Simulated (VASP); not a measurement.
# Ta2O5 (P1) in VASP: a series of runs

The runs below take Ta2O5 through single point, with PBEsol.

Program: VASP 6.6.1. These are calculated values, not measurements. Logs are shortened: lines on timing, memory, paths and dates and some standing lists are left out, and cuts for length are marked.

**1. The cell of the first run**

The typed cell holds 14 atoms: a = 5.707 Å, b = 5.707 Å, c = 7.101 Å, α = 100.91°, β = 79.09°, γ = 89.68°.

**2. Single point, PBEsol**

File INCAR:

```
SYSTEM = Ta2O5
ALGO     = Normal         ! electronic algorithm
EDIFF    = 1E-6           ! SCF threshold, eV
ENCUT    = 520            ! plane-wave cutoff, eV
GGA      = PS             ! functional
ISIF     = 2              ! what is computed and relaxed
ISMEAR   = -1             ! smearing method
LASPH    = .TRUE.         ! aspherical terms in the spheres
LCHARG   = .TRUE.         ! write CHGCAR
LELF     = .TRUE.         ! ELF
LREAL    = .FALSE.        ! projectors in reciprocal space
LVHAR    = .TRUE.       
LWAVE    = .FALSE.        ! write WAVECAR
NBANDS   = 65             ! bands
NELM     = 100            ! most SCF steps
PREC     = Accurate       ! precision mode
SIGMA    = 0.36           ! smearing width, eV
```

File KPOINTS:

```
k-points
0
G
  2 2 2
  0 0 0
```

File POSCAR:

```
Ta2O5
1.0
   -4.0246030000     -4.0469270000      0.0000000000
    4.0246030000     -4.0469270000      0.0000000000
   -1.9056870000      0.0000000000      6.8403230000
Ta O
4 10
Direct
    0.2097850081      0.8598414023      0.7864979475
    0.3928027081      0.6831494897      0.2109110929
    0.7264084546      0.3365462268      0.7718787548
    0.8693043143      0.1438347910      0.2393746611
    0.9242611756      0.5828576828      0.7678000001
    0.0073883091      0.4344036976      0.2433072239
    0.3951910182      0.6118446907      0.8566700725
    0.1469172474      0.9213995273      0.1449785339
    0.3480240599      0.7591370033      0.5170662263
    0.4158096179      0.0947506171      0.8225196383
    0.6190751838      0.9029438692      0.1792313024
    0.9069459934      0.0636670174      0.8254434769
    0.5772279579      0.4017864893      0.0756250838
    0.7489078958      0.0936326293      0.4921989795
```

Potentials or basis: VASP PAW PBE potentials, release 64 (Ta_pv, O).

The run is started by

```
$ cat potpaw_PBE.64/Ta_pv/POTCAR potpaw_PBE.64/O/POTCAR > POTCAR
$ mpirun -np 1 vasp_std > vasp.out
```

OUTCAR:

```text
SYSTEM = Ta2O5
   EDIFF = 1E-6
   ENCUT = 520
   GGA = PS
   ISIF = 2
   ISMEAR = -1
   LASPH = .TRUE.
   LREAL = .FALSE.
   NELM = 100
   PREC = Accurate

 ion  position               nearest neighbor table
   1  0.210  0.860  0.786-  10 1.80   9 1.90   7 1.95  12 2.02   5 2.28   8 2.46   4 3.52
   2  0.393  0.683  0.211-  11 1.82  13 1.90   9 2.10   8 2.12   7 2.47   6 2.62   3 3.55
   3  0.726  0.337  0.772-   5 1.81  12 2.00  13 2.12  14 2.18  10 2.27   7 2.36   2 3.55
   4  0.869  0.144  0.239-   6 1.84  14 1.87   8 1.96  11 2.04  13 2.77   1 3.52
   5  0.924  0.583  0.768-   3 1.81   1 2.28
   6  0.007  0.434  0.243-   4 1.84   2 2.62
   7  0.395  0.612  0.857-   1 1.95   3 2.36   2 2.47
   8  0.147  0.921  0.145-   4 1.96   2 2.12   1 2.46
   9  0.348  0.759  0.517-   1 1.90   2 2.10
  10  0.416  0.095  0.823-   1 1.80   3 2.27
  11  0.619  0.903  0.179-   2 1.82   4 2.04
  12  0.907  0.064  0.825-   3 2.00   1 2.02
  13  0.577  0.402  0.076-   2 1.90   3 2.12   4 2.77
  14  0.749  0.094  0.492-   4 1.87   3 2.18

  LATTYP: Found a base centered monoclinic cell.
 ALAT       =     8.0492060000
 B/A-ratio  =     1.0055468825
 C/A-ratio  =     0.8821766020
 COS(beta)  =    -0.2683755789

  Lattice vectors:

 A1 = (   4.0246030000,  -4.0469270000,   0.0000000000)
 A2 = (   4.0246030000,   4.0469270000,   0.0000000000)
 A3 = (  -1.9056870000,   0.0000000000,   6.8403230000)

Analysis of symmetry for initial positions (statically):
=====================================================================
 Subroutine PRICEL returns:
 Original cell was already a primitive cell.

 Routine SETGRP: Setting up the symmetry group for a
 base centered monoclinic supercell.

 Subroutine GETGRP returns: Found  1 space group operations
 (whereof  1 operations were pure point group operations)
 out of a pool of  4 trial point group operations.

The static configuration has the point symmetry C_1 .

Analysis of symmetry for dynamics (positions and initial velocities):
=====================================================================
 Subroutine PRICEL returns:
 Original cell was already a primitive cell.

 Routine SETGRP: Setting up the symmetry group for a
 base centered monoclinic supercell.

 Subroutine GETGRP returns: Found  1 space group operations
[... 120 lines left out ...]
   PSTRESS=    0.0 pullay stress
   NELECT =     104.0000    total number of electrons
   NUPDOWN=      -1.0000    fix difference up-down
   EMIN   =  10.00;   EMAX   =-10.00  energy-range for DOS
   EFERMI =   0.00;   METHOD = LEGACY
   ISMEAR =    -1;   SIGMA  =   0.36  broadening in eV -4-tet -1-fermi 0-gaus
   EFERMI_NEDOS =   21; number of points for ismear=-14 and -15
   IALGO  =     38    algorithm
   IMIX   =      4    mixing-type and parameters
     AMIX     =   0.40;   BMIX     =  1.00
     AMIX_MAG =   1.60;   BMIX_MAG =  1.00
  volume/ion in A,a.u.               =      15.92       107.40
  Fermi-wavevector in a.u.,A,eV,Ry     =   1.269894  2.399752 21.941187  1.612632
  Thomas-Fermi vector in A             =   2.402911
   LORBIT       =      0    0 simple, 1 ext, 2 COOP (PROOUT), +10 PAW based schemes
   GGA     = PS    functional components
   LHFCALC =     F    Hartree Fock is set to
   AEXX    =    0.0000 exact exchange contribution
   IVDW    =     0    specifies the selected vdW correction
   LEPSILON=     F    determine dielectric tensor
   LRPA    =     F    only Hartree local field effects (RPA)
 non-spin polarized calculation
  energy-cutoff  :      520.00
  volume of cell :      222.82
 maximum number of plane-waves:      6024
   NGX = 21   NGY = 21   NGZ = 27

 number of electron     103.9999998 magnetization

 Free energy of the ion-electron system (eV)
  ---------------------------------------------------
  ext. energy  EPLUGINS =         0.00000000
  ---------------------------------------------------
  free energy    TOTEN  =      -136.81293908 eV

  energy without entropy =     -136.46961160  energy(sigma->0) =     -136.64127534

 E-fermi :   1.3167     XC(G=0):  -9.5033

 val. band max:        0.2855056279   @ k =   0.0000   0.0000   0.5000
 cond. band min:       2.5533602668   @ k =   0.0000   0.0000   0.0000
 fundamental gap:      2.2678546389
 Fermi energy:         1.3167375874

 k-point     1 :       0.0000    0.0000    0.0000
  band No.  band energies     occupation
      1     -35.0973      2.00000
      2     -35.0089      2.00000
      3     -34.8932      2.00000
      4     -34.8269      2.00000
      5     -34.7173      2.00000
      6     -34.6938      2.00000
[... 525 lines left out ...]
     63       5.2040      0.00004
     64       5.5354      0.00002
 [bands above 64 left out]

------------------------ aborting loop because EDIFF is reached ----------------------------------------

  FORCE on cell =-STRESS in cart. coord.  units (eV):
  Direction    XX          YY          ZZ          XY          YZ          ZX
  --------------------------------------------------------------------------------------
  -------------------------------------------------------------------------------------
  Total      -22.1530061    -17.5951964    -22.2051584      2.0099632     -0.9386563     -2.8163009
  in kB     -159.2898956   -126.5172313   -159.6648937     14.4525230     -6.7493530    -20.2504468
  external PRESSURE =    -148.4906735 kB  Pullay stress =       0.0000000 kB

 VOLUME and BASIS-vectors are now :
 -----------------------------------------------------------------------------
  energy-cutoff  :      520.00
  volume of cell :      222.82
      direct lattice vectors                 reciprocal lattice vectors
    -4.024603000 -4.046927000  0.000000000    -0.124235856 -0.123550536 -0.034611619
     4.024603000 -4.046927000  0.000000000     0.124235856 -0.123550536  0.034611619
    -1.905687000  0.000000000  6.840323000     0.000000000  0.000000000  0.146191927

 POSITION                                       TOTAL-FORCE (eV/Angst)
 -----------------------------------------------------------------------------------
      1.11740     -4.32870      5.37990        -1.625428     -0.283401     -0.308440
      0.76660     -4.35430      1.44270         1.541576      0.514793     -0.378223
     -3.04000     -4.30170      5.27990        -0.519970      3.050631      1.563584
     -3.37590     -4.10010      1.63740        -1.060780     -0.260146     -0.840078
     -2.83720     -6.09920      5.25200        -0.536678      0.647415     -0.294141
      1.25490     -1.78790      1.66430        -0.737974      0.048927      0.271576
     -0.76060     -4.07540      5.85990        -1.021779     -0.135000      0.690912
      2.84070     -4.32340      0.99170         0.576456      0.630079      0.556724
      0.66920     -4.48060      3.53690         0.619772      1.048702     -3.043224
     -2.85960     -2.06620      5.62630         0.565352     -0.707388     -0.493198
      0.80090     -6.15950      1.22600         0.165613      0.492336     -0.353069
     -4.96690     -3.92800      5.64630         1.167533     -1.378714      0.627777
     -0.85020     -3.96200      0.51730        -0.456106     -0.792689      0.965010
     -3.57520     -3.40970      3.36680         1.322413     -2.875544      1.034788
 -----------------------------------------------------------------------------------
    total drift:                               -0.001053      0.000262     -0.000193

  FREE ENERGIE OF THE ION-ELECTRON SYSTEM (eV)
  ---------------------------------------------------
  free  energy   TOTEN  =      -136.8129390845 eV

  energy  without entropy=     -136.4696115982  energy(sigma->0) =     -136.64127534
```

OSZICAR:

```text
N       E                     dE             d eps       ncg     rms          rms(c)
DAV:   1     0.941436801092E+03    0.94144E+03   -0.57804E+04  1048   0.156E+03
DAV:   2    -0.910017200815E+02   -0.10324E+04   -0.10044E+04  1280   0.430E+02
DAV:   3    -0.164558088314E+03   -0.73556E+02   -0.73094E+02  1168   0.118E+02
DAV:   4    -0.166141769021E+03   -0.15837E+01   -0.15783E+01  1352   0.177E+01
DAV:   5    -0.166169350627E+03   -0.27582E-01   -0.27556E-01  1248   0.224E+00    0.616E+01
DAV:   6    -0.138671691831E+03    0.27498E+02   -0.16508E+02  1243   0.540E+01    0.237E+01
DAV:   7    -0.137254929144E+03    0.14168E+01   -0.17366E+01  1200   0.175E+01    0.161E+01
DAV:   8    -0.136874794724E+03    0.38013E+00   -0.22659E+00  1376   0.809E+00    0.262E+00
DAV:   9    -0.136810988399E+03    0.63806E-01   -0.26766E-01  1264   0.262E+00    0.770E-01
DAV:  10    -0.136810374894E+03    0.61350E-03   -0.30249E-02  1392   0.815E-01    0.448E-01
DAV:  11    -0.136811830272E+03   -0.14554E-02   -0.64862E-03  1248   0.381E-01    0.148E-01
DAV:  12    -0.136812518063E+03   -0.68779E-03   -0.99733E-04  1264   0.153E-01    0.585E-02
DAV:  13    -0.136812757635E+03   -0.23957E-03   -0.28413E-04  1312   0.732E-02    0.294E-02
DAV:  14    -0.136812877725E+03   -0.12009E-03   -0.82616E-05  1264   0.365E-02    0.117E-02
DAV:  15    -0.136812928359E+03   -0.50635E-04   -0.46140E-05  1176   0.230E-02    0.693E-03
DAV:  16    -0.136812936112E+03   -0.77522E-05   -0.74711E-06  1184   0.925E-03    0.404E-03
DAV:  17    -0.136812938616E+03   -0.25049E-05   -0.32356E-06   984   0.650E-03    0.224E-03
DAV:  18    -0.136812939085E+03   -0.46802E-06   -0.11454E-06   832   0.286E-03
   1 F= -.13681294E+03 E0= -.13664128E+03  d E =-.343327E+00
```

stdout:

```text
POSCAR found type information on POSCAR TaO
 POSCAR found :  2 types and      14 ions
 scaLAPACK will be used
 -----------------------------------------------------------------------------
|                                                                             |
|                                                                             |
|     You enforced a specific xc type in the INCAR file but a different       |
|     I HOPE YOU KNOW WHAT YOU ARE DOING!                                     |
|                                                                             |
 -----------------------------------------------------------------------------

 LDA part: xc-table for (Slater+PW92), standard interpolation
 POSCAR, INCAR and KPOINTS ok, starting setup
 FFT: planning ... GRIDC
 FFT: planning ... GRID_SOFT
 FFT: planning ... GRID
 WAVECAR not read
 entering main loop
```

Wall time 3.8 min (1 thread of Intel Xeon Platinum 8375C at 2.90GHz (Ice Lake), shared host); peak memory 0.33 GiB.

What came out:

```
Free energy            : -136.8129 eV
Pressure               : -14.8 GPa
Largest force          : 3.467 eV/Å
Band gap on the k mesh : 2.27 eV, indirect (the least direct gap lies 2.5 meV higher)
```

Forces on the atoms (eV/Å):
```
Ta  -1.625 -0.283 -0.308
Ta   1.542  0.515 -0.378
Ta  -0.520  3.051  1.564
Ta  -1.061 -0.260 -0.840
O   -0.537  0.647 -0.294
O   -0.738  0.049  0.272
O   -1.022 -0.135  0.691
O    0.576  0.630  0.557
O    0.620  1.049 -3.043
O    0.565 -0.707 -0.493
O    0.166  0.492 -0.353
O    1.168 -1.379  0.628
O   -0.456 -0.793  0.965
O    1.322 -2.876  1.035
```

Stress tensor (GPa, compression positive):
```
-15.93   1.45  -2.03
  1.45 -12.65  -0.67
 -2.03  -0.67 -15.97
```

Levels at points of the mesh, in eV from the valence-band top:
```csv
k point,band 50,band 51,band 52,band 53,band 54,band 55
"(0.00, 0.00, 0.00)",-1.06,-0.56,0.00,2.27,2.70,3.03
"(0.50, 0.00, 0.00)",-0.94,-0.70,-0.35,2.39,2.72,3.03
"(0.00, 0.50, 0.00)",-0.91,-0.61,-0.49,2.36,2.67,3.14
"(0.50, 0.50, 0.00)",-1.13,-1.05,-0.64,2.53,2.75,3.10
"(0.00, 0.00, 0.50)",-0.98,-0.65,0.00,2.32,2.57,2.88
"(0.50, 0.00, 0.50)",-0.94,-0.68,-0.35,2.33,2.76,2.97
"(0.00, 0.50, 0.50)",-0.91,-0.56,-0.48,2.36,2.60,2.90
"(0.50, 0.50, 0.50)",-1.10,-1.01,-0.65,2.34,2.68,2.96
```

Caveat: the k points lie up to 0.56 Å⁻¹ apart; the PAW data sets were made with another functional, which shifts forces and pressure a little; spin-orbit coupling is left out, which moves the levels of the heavy elements.

(Continued in part 2 of 2.)
